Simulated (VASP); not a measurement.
# Nb3Au2 (I4/mmm) in VASP: single point with LDA

Aim: the single point of Nb3Au2 with LDA.

Program: VASP 6.6.1. These are calculated values, not measurements. Logs are shortened: lines on timing, memory, paths and dates and some standing lists are left out, and cuts for length are marked.

## 1. The cell of the first run

Symmetry: I4/mmm, No. 139, tetragonal system. Conventional cell: a = 3.260 Å, b = 3.260 Å, c = 14.641 Å, α = 90.00°, β = 90.00°, γ = 90.00°. Within 3.6 Å of Nb (site symmetry 4mm) lie 9 Nb at 2.73 to 3.26 Å and 5 Au at 2.73 to 2.93 Å. Nb (site symmetry 4/mmm) has 12 Nb at 2.73 to 3.26 Å and 2 Au at 2.93 Å within 3.6 Å. Au (site symmetry 4mm) has 6 Nb at 2.73 to 2.93 Å and 8 Au at 2.73 to 3.26 Å within 3.6 Å.

## 2. Single point, LDA (strained)

Input file INCAR:

```
PREC = Accurate ; ENCUT = 520
EDIFF = 1E-6 ; ISMEAR = 0
SIGMA = 0.1 ; LREAL = F
LASPH = T ; NELM = 100
ALGO = Normal ; ISIF = 2
LWAVE = F ; LCHARG = F
GGA = CA ; NBANDS = 38
```

Input file KPOINTS:

```
regular mesh
0
Gamma
  14 14 14
```

Input file POSCAR:

```
Nb3Au2
1.0
   -1.6300219000      1.6300219000      7.3206309000
    1.6300219000     -1.6300219000      7.3206309000
    1.6300219000      1.6300219000     -7.3206309000
Nb Au
3 2
Direct
    0.4000000000      0.4000000000      0.0000000000
    0.6000000000      0.6000000000      0.0000000000
    0.0000000000      0.0000000000      0.0000000000
    0.2000000000      0.2000000000      0.0000000000
    0.8000000000      0.8000000000      0.0000000000
```

Potentials or basis: VASP PAW LDA potentials, release 64 (Nb_sv, Au).

On the command line:

```bash
cat potpaw_LDA.64/Nb_sv/POTCAR potpaw_LDA.64/Au/POTCAR > POTCAR
mpirun -np 1 vasp_std > vasp.out
```

OUTCAR:

```text
PREC = Accurate
   ENCUT = 520
   EDIFF = 1E-6
   ISMEAR = 0
   LREAL = F
   LASPH = T
   NELM = 100
   ISIF = 2
   GGA = CA

 ion  position               nearest neighbor table
   1  0.400  0.400  0.000-   3 2.73   3 2.73   5 2.73   3 2.73   5 2.73   5 2.73   3 2.73   5 2.73
                             4 2.93   2 2.93
   2  0.600  0.600  0.000-   4 2.73   4 2.73   3 2.73   4 2.73   3 2.73   3 2.73   4 2.73   3 2.73
                             5 2.93   1 2.93
   3  0.000  0.000  0.000-   2 2.73   2 2.73   1 2.73   2 2.73   1 2.73   1 2.73   2 2.73   1 2.73
                             4 2.93   5 2.93
   4  0.200  0.200  0.000-   5 2.73   5 2.73   5 2.73   5 2.73   2 2.73   2 2.73   2 2.73   2 2.73
                             1 2.93   3 2.93
   5  0.800  0.800  0.000-   4 2.73   4 2.73   4 2.73   4 2.73   1 2.73   1 2.73   1 2.73   1 2.73
                             2 2.93   3 2.93

  LATTYP: Found a body centered tetragonal cell.
 ALAT       =     3.2600438000
 C/A-ratio  =     4.4911242604

  Lattice vectors:

 A1 = (  -1.6300219000,   1.6300219000,   7.3206309000)
 A2 = (   1.6300219000,  -1.6300219000,   7.3206309000)
 A3 = (   1.6300219000,   1.6300219000,  -7.3206309000)

Analysis of symmetry for initial positions (statically):
=====================================================================
 Subroutine PRICEL returns:
 Original cell was already a primitive cell.

 Routine SETGRP: Setting up the symmetry group for a
 body centered tetragonal supercell.

 Subroutine GETGRP returns: Found 16 space group operations
 (whereof 16 operations were pure point group operations)
 out of a pool of 16 trial point group operations.

The static configuration has the point symmetry D_4h.

Analysis of symmetry for dynamics (positions and initial velocities):
=====================================================================
 Subroutine PRICEL returns:
 Original cell was already a primitive cell.

 Routine SETGRP: Setting up the symmetry group for a
 body centered tetragonal supercell.

 Subroutine GETGRP returns: Found 16 space group operations
 (whereof 16 operations were pure point group operations)
 out of a pool of 16 trial point group operations.

The dynamic configuration has the point symmetry D_4h.

 Subroutine INISYM returns: Found 16 space group operations
 (whereof 16 operations are pure point group operations),
 and found     1 'primitive' translations

----------------------------------------------------------------------------------------

                                     Primitive cell

  volume of cell :      77.8028

  direct lattice vectors                    reciprocal lattice vectors
    -1.630021900  1.630021900  7.320630900     0.000000000  0.306744345  0.068300124
     1.630021900 -1.630021900  7.320630900     0.306744345  0.000000000  0.068300124
     1.630021900  1.630021900 -7.320630900     0.306744345  0.306744345  0.000000000

  length of vectors
     7.674997040  7.674997040  7.674997040     0.314256265  0.314256265  0.433802013

  position of ions in fractional coordinates (direct lattice)
     0.400000000  0.400000000  0.000000000
     0.600000000  0.600000000  0.000000000
     0.000000000  0.000000000  0.000000000
     0.200000000  0.200000000  0.000000000
     0.800000000  0.800000000  0.000000000

  ion indices of the primitive-cell ions
   primitive index   ion index
                 1           1
                 2           2
                 3           3
                 4           4
                 5           5

----------------------------------------------------------------------------------------

 KPOINTS: regular mesh

Automatic generation of k-mesh.
 Grid dimensions read from file:
 generate k-points for:   14   14   14

 Generating k-lattice:

  Cartesian coordinates                     Fractional coordinates (reciprocal lattice)
     0.000000000  0.021910310  0.004878580     0.071428571  0.000000000 -0.000000000
     0.021910310  0.000000000  0.004878580     0.000000000  0.071428571 -0.000000000
     0.021910310  0.021910310  0.000000000     0.000000000  0.000000000  0.071428571

  Length of vectors
     0.022446876  0.022446876  0.030985858

  Shift w.r.t. Gamma in fractional coordinates (k-lattice)
     0.000000000  0.000000000  0.000000000

 Subroutine IBZKPT returns following result:
 ===========================================

 Found    244 irreducible k-points:

 Following reciprocal coordinates:
            Coordinates               Weight
  0.000000  0.000000  0.000000      1.000000
  0.071429 -0.000000  0.000000      8.000000
  0.142857 -0.000000  0.000000      8.000000
  0.214286  0.000000  0.000000      8.000000
  0.285714 -0.000000  0.000000      8.000000
  0.357143 -0.000000  0.000000      8.000000
[... 16 lines left out ...]
  0.214286  0.142857  0.000000     16.000000
  0.285714  0.142857  0.000000     16.000000
 [... further k-points ...]
   k-points           NKPTS =    244   k-points in BZ     NKDIM =    244   number of bands    NBANDS=     38
   number of dos      NEDOS =    301   number of ions     NIONS =      5
   total plane-waves  NPLWV = 216000
   dimension x,y,z NGX =    60 NGY =   60 NGZ =   60
   dimension x,y,z NGXF=   120 NGYF=  120 NGZF=  120
   ions per type =               3   2
   NGX,Y,Z   is equivalent  to a cutoff of  13.00, 13.00, 13.00 a.u.
   NGXF,Y,Z  is equivalent  to a cutoff of  25.99, 25.99, 25.99 a.u.
 SYSTEM =  unknown system
   PREC   = accura    normal or accurate (medium, high low for compatibility)
   ISTART =      0    job   : 0-new  1-cont  2-samecut
   ICHARG =      2    charge: 1-file 2-atom 10-const
   ISPIN  =      1    spin polarized calculation?
   LNONCOLLINEAR =      F non collinear calculations
   LSORBIT =      F    spin-orbit coupling
   LASPH  =      T    aspherical Exc in radial PAW
   ENCUT  =  520.0 eV  38.22 Ry    6.18 a.u.  14.27 14.27 14.27*2*pi/ulx,y,z
   NELM   =    100;   NELMIN=  2; NELMDL= -5     # of ELM steps
   EDIFF  = 0.1E-05   stopping-criterion for ELM
   LREAL  =      F    real-space projection
   EDIFFG = 0.1E-04   stopping-criterion for IOM
   NSW    =      0    number of steps for IOM
   IBRION =     -1    ionic relax: 0-MD 1-quasi-New 2-CG
   NFREE  =      0    steps in history (QN), initial steepest desc. (CG)
   ISIF   =      2    stress and relaxation
   ISYM   =      2    0-nonsym 1-usesym 2-fastsym
   POTIM  = 0.5000    time-step for ionic-motion
   TEBEG  =    0.0;   TEEND  =   0.0 temperature during run
   PSTRESS=    0.0 pullay stress
   NELECT =      61.0000    total number of electrons
   NUPDOWN=      -1.0000    fix difference up-down
   EMIN   =  10.00;   EMAX   =-10.00  energy-range for DOS
   EFERMI =   0.00;   METHOD = LEGACY
   ISMEAR =     0;   SIGMA  =   0.10  broadening in eV -4-tet -1-fermi 0-gaus
   EFERMI_NEDOS =   21; number of points for ismear=-14 and -15
   IALGO  =     38    algorithm
   IMIX   =      4    mixing-type and parameters
     AMIX     =   0.40;   BMIX     =  1.00
     AMIX_MAG =   1.60;   BMIX_MAG =  1.00
  volume/ion in A,a.u.               =      15.56       105.01
  Fermi-wavevector in a.u.,A,eV,Ry     =   1.509569  2.852672 31.004939  2.278799
  Thomas-Fermi vector in A             =   2.619874
   LORBIT       =      0    0 simple, 1 ext, 2 COOP (PROOUT), +10 PAW based schemes
   GGA     = CA    functional components
   LHFCALC =     F    Hartree Fock is set to
   AEXX    =    0.0000 exact exchange contribution
   IVDW    =     0    specifies the selected vdW correction
   LEPSILON=     F    determine dielectric tensor
   LRPA    =     F    only Hartree local field effects (RPA)
 non-spin polarized calculation
 Gauss-broadening in eV      SIGMA  =   0.10
  energy-cutoff  :      520.00
  volume of cell :       77.80
 maximum number of plane-waves:      2128
 NGX is ok and might be reduce to    60
   NGX = 29   NGY = 29   NGZ = 29

 number of electron      60.9999998 magnetization

 Free energy of the ion-electron system (eV)
  ---------------------------------------------------
  ext. energy  EPLUGINS =         0.00000000
  ---------------------------------------------------
  free energy    TOTEN  =       -43.20283714 eV

  energy without entropy =      -43.18787994  energy(sigma->0) =      -43.19535854

 E-fermi :  12.7284     XC(G=0): -13.5138

 val. band max:       12.7242368408   @ k =  -0.0714  -0.2143   0.0714
 cond. band min:      12.7299417802   @ k =   0.2857   0.2143   0.2143
 fundamental gap:      0.0057049394
 Fermi energy:        12.7284449376

 k-point     1 :       0.0000    0.0000    0.0000
  band No.  band energies     occupation
      1     -41.7648      2.00000
      2     -41.6393      2.00000
      3     -40.9280      2.00000
      4     -18.2002      2.00000
      5     -18.1393      2.00000
      6     -18.1393      2.00000
[... 30 lines left out ...]
     37      15.2041      0.00000
     38      15.6258      0.00000

 k-point     2 :       0.0714   -0.0000    0.0000
  band No.  band energies     occupation
      1     -41.7600      2.00000
      2     -41.6380      2.00000
      3     -40.9308      2.00000
      4     -18.2593      2.00000
      5     -18.1274      2.00000
      6     -18.0950      2.00000
[... 30 lines left out ...]
     37      15.7161      0.00000
     38      16.0209      0.00000

 k-point     3 :       0.1429   -0.0000    0.0000
  band No.  band energies     occupation
      1     -41.7462      2.00000
      2     -41.6345      2.00000
      3     -40.9387      2.00000
      4     -18.3443      2.00000
      5     -18.1366      2.00000
      6     -18.0928      2.00000
[... 30 lines left out ...]
     37      15.6445      0.00000
[... 781 lines left out ...]
 k-point    23 :       0.2143    0.1429    0.0000
  band No.  band energies     occupation
      1     -41.7117      2.00000
      2     -41.6248      2.00000
      3     -40.9559      2.00000
      4     -18.3930      2.00000
      5     -18.2378      2.00000
      6     -18.2346      2.00000
[... 30 lines left out ...]
     37      15.8529      0.00000
     38      16.6445      0.00000

 k-point    24 :       0.2857    0.1429    0.0000
  band No.  band energies     occupation
      1     -41.6911      2.00000
      2     -41.6192      2.00000
      3     -40.9667      2.00000
      4     -18.4611      2.00000
      5     -18.3183      2.00000
      6     -18.2211      2.00000
[... 30 lines left out ...]
     37      15.9652      0.00000
     38      16.6282      0.00000

 [... further k-points ...]

------------------------ aborting loop because EDIFF is reached ----------------------------------------

  FORCE on cell =-STRESS in cart. coord.  units (eV):
  Direction    XX          YY          ZZ          XY          YZ          ZX
  --------------------------------------------------------------------------------------
  -------------------------------------------------------------------------------------
  Total        9.9214421      9.9214421     10.0834354     -0.0000000      0.0000000      0.0000000
  in kB      204.3101794    204.3101794    207.6460728     -0.0000000      0.0000000      0.0000000
  external PRESSURE =     205.4221439 kB  Pullay stress =       0.0000000 kB

 VOLUME and BASIS-vectors are now :
 -----------------------------------------------------------------------------
  energy-cutoff  :      520.00
  volume of cell :       77.80
      direct lattice vectors                 reciprocal lattice vectors
    -1.630021900  1.630021900  7.320630900     0.000000000  0.306744345  0.068300124
     1.630021900 -1.630021900  7.320630900     0.306744345  0.000000000  0.068300124
     1.630021900  1.630021900 -7.320630900     0.306744345  0.306744345  0.000000000

 POSITION                                       TOTAL-FORCE (eV/Angst)
 -----------------------------------------------------------------------------------
      0.00000      0.00000      5.85650        -0.000000     -0.000000      0.128117
      0.00000      0.00000      8.78476        -0.000000     -0.000000     -0.128117
      0.00000      0.00000      0.00000         0.000000      0.000000     -0.000000
      0.00000      0.00000      2.92825         0.000000      0.000000      0.094622
      0.00000      0.00000     11.71301        -0.000000     -0.000000     -0.094622
 -----------------------------------------------------------------------------------
    total drift:                               -0.000000      0.000000      0.000000

  FREE ENERGIE OF THE ION-ELECTRON SYSTEM (eV)
  ---------------------------------------------------
  free  energy   TOTEN  =       -43.2028371404 eV

  energy  without entropy=      -43.1878799355  energy(sigma->0) =      -43.19535854
```

Wall time 25 min (1 thread of Intel Xeon 6975P-C (Granite Rapids), shared host); peak memory 0.81 GiB.

What came out:

```
Free energy            : -43.2028 eV
Pressure               : 20.5 GPa
Largest force          : 0.128 eV/Å
Band gap on the k mesh : zero (an odd number of electrons rules out a gap without spin polarisation)
```

Forces in eV/Å, atoms in the order of the input:
```
Nb   0.000  0.000  0.128
Nb   0.000  0.000 -0.128
Nb   0.000  0.000  0.000
Au   0.000  0.000  0.095
Au   0.000  0.000 -0.095
```

Levels at points of the mesh, in eV from the Fermi level:
```tsv
k point	band 27	band 28	band 29	band 30	band 31	band 32	band 33	band 34
(0.00, 0.00, 0.00)	-2.47	-1.20	0.01	0.11	0.11	0.90	0.90	2.34
(0.50, 0.00, 0.00)	-1.54	-1.43	-1.12	-0.92	-0.87	1.11	1.12	2.21
(0.50, 0.50, 0.00)	-2.29	-1.67	-1.13	-0.67	0.83	1.77	2.35	2.92
(0.50, 0.50, 0.50)	-1.78	-0.85	0.12	0.12	0.13	0.19	0.19	1.87
```

Caveat: the cell differs from its parent crystal (strained); the cell stands under pressure; spin-orbit coupling is left out, which moves the levels of the heavy elements.
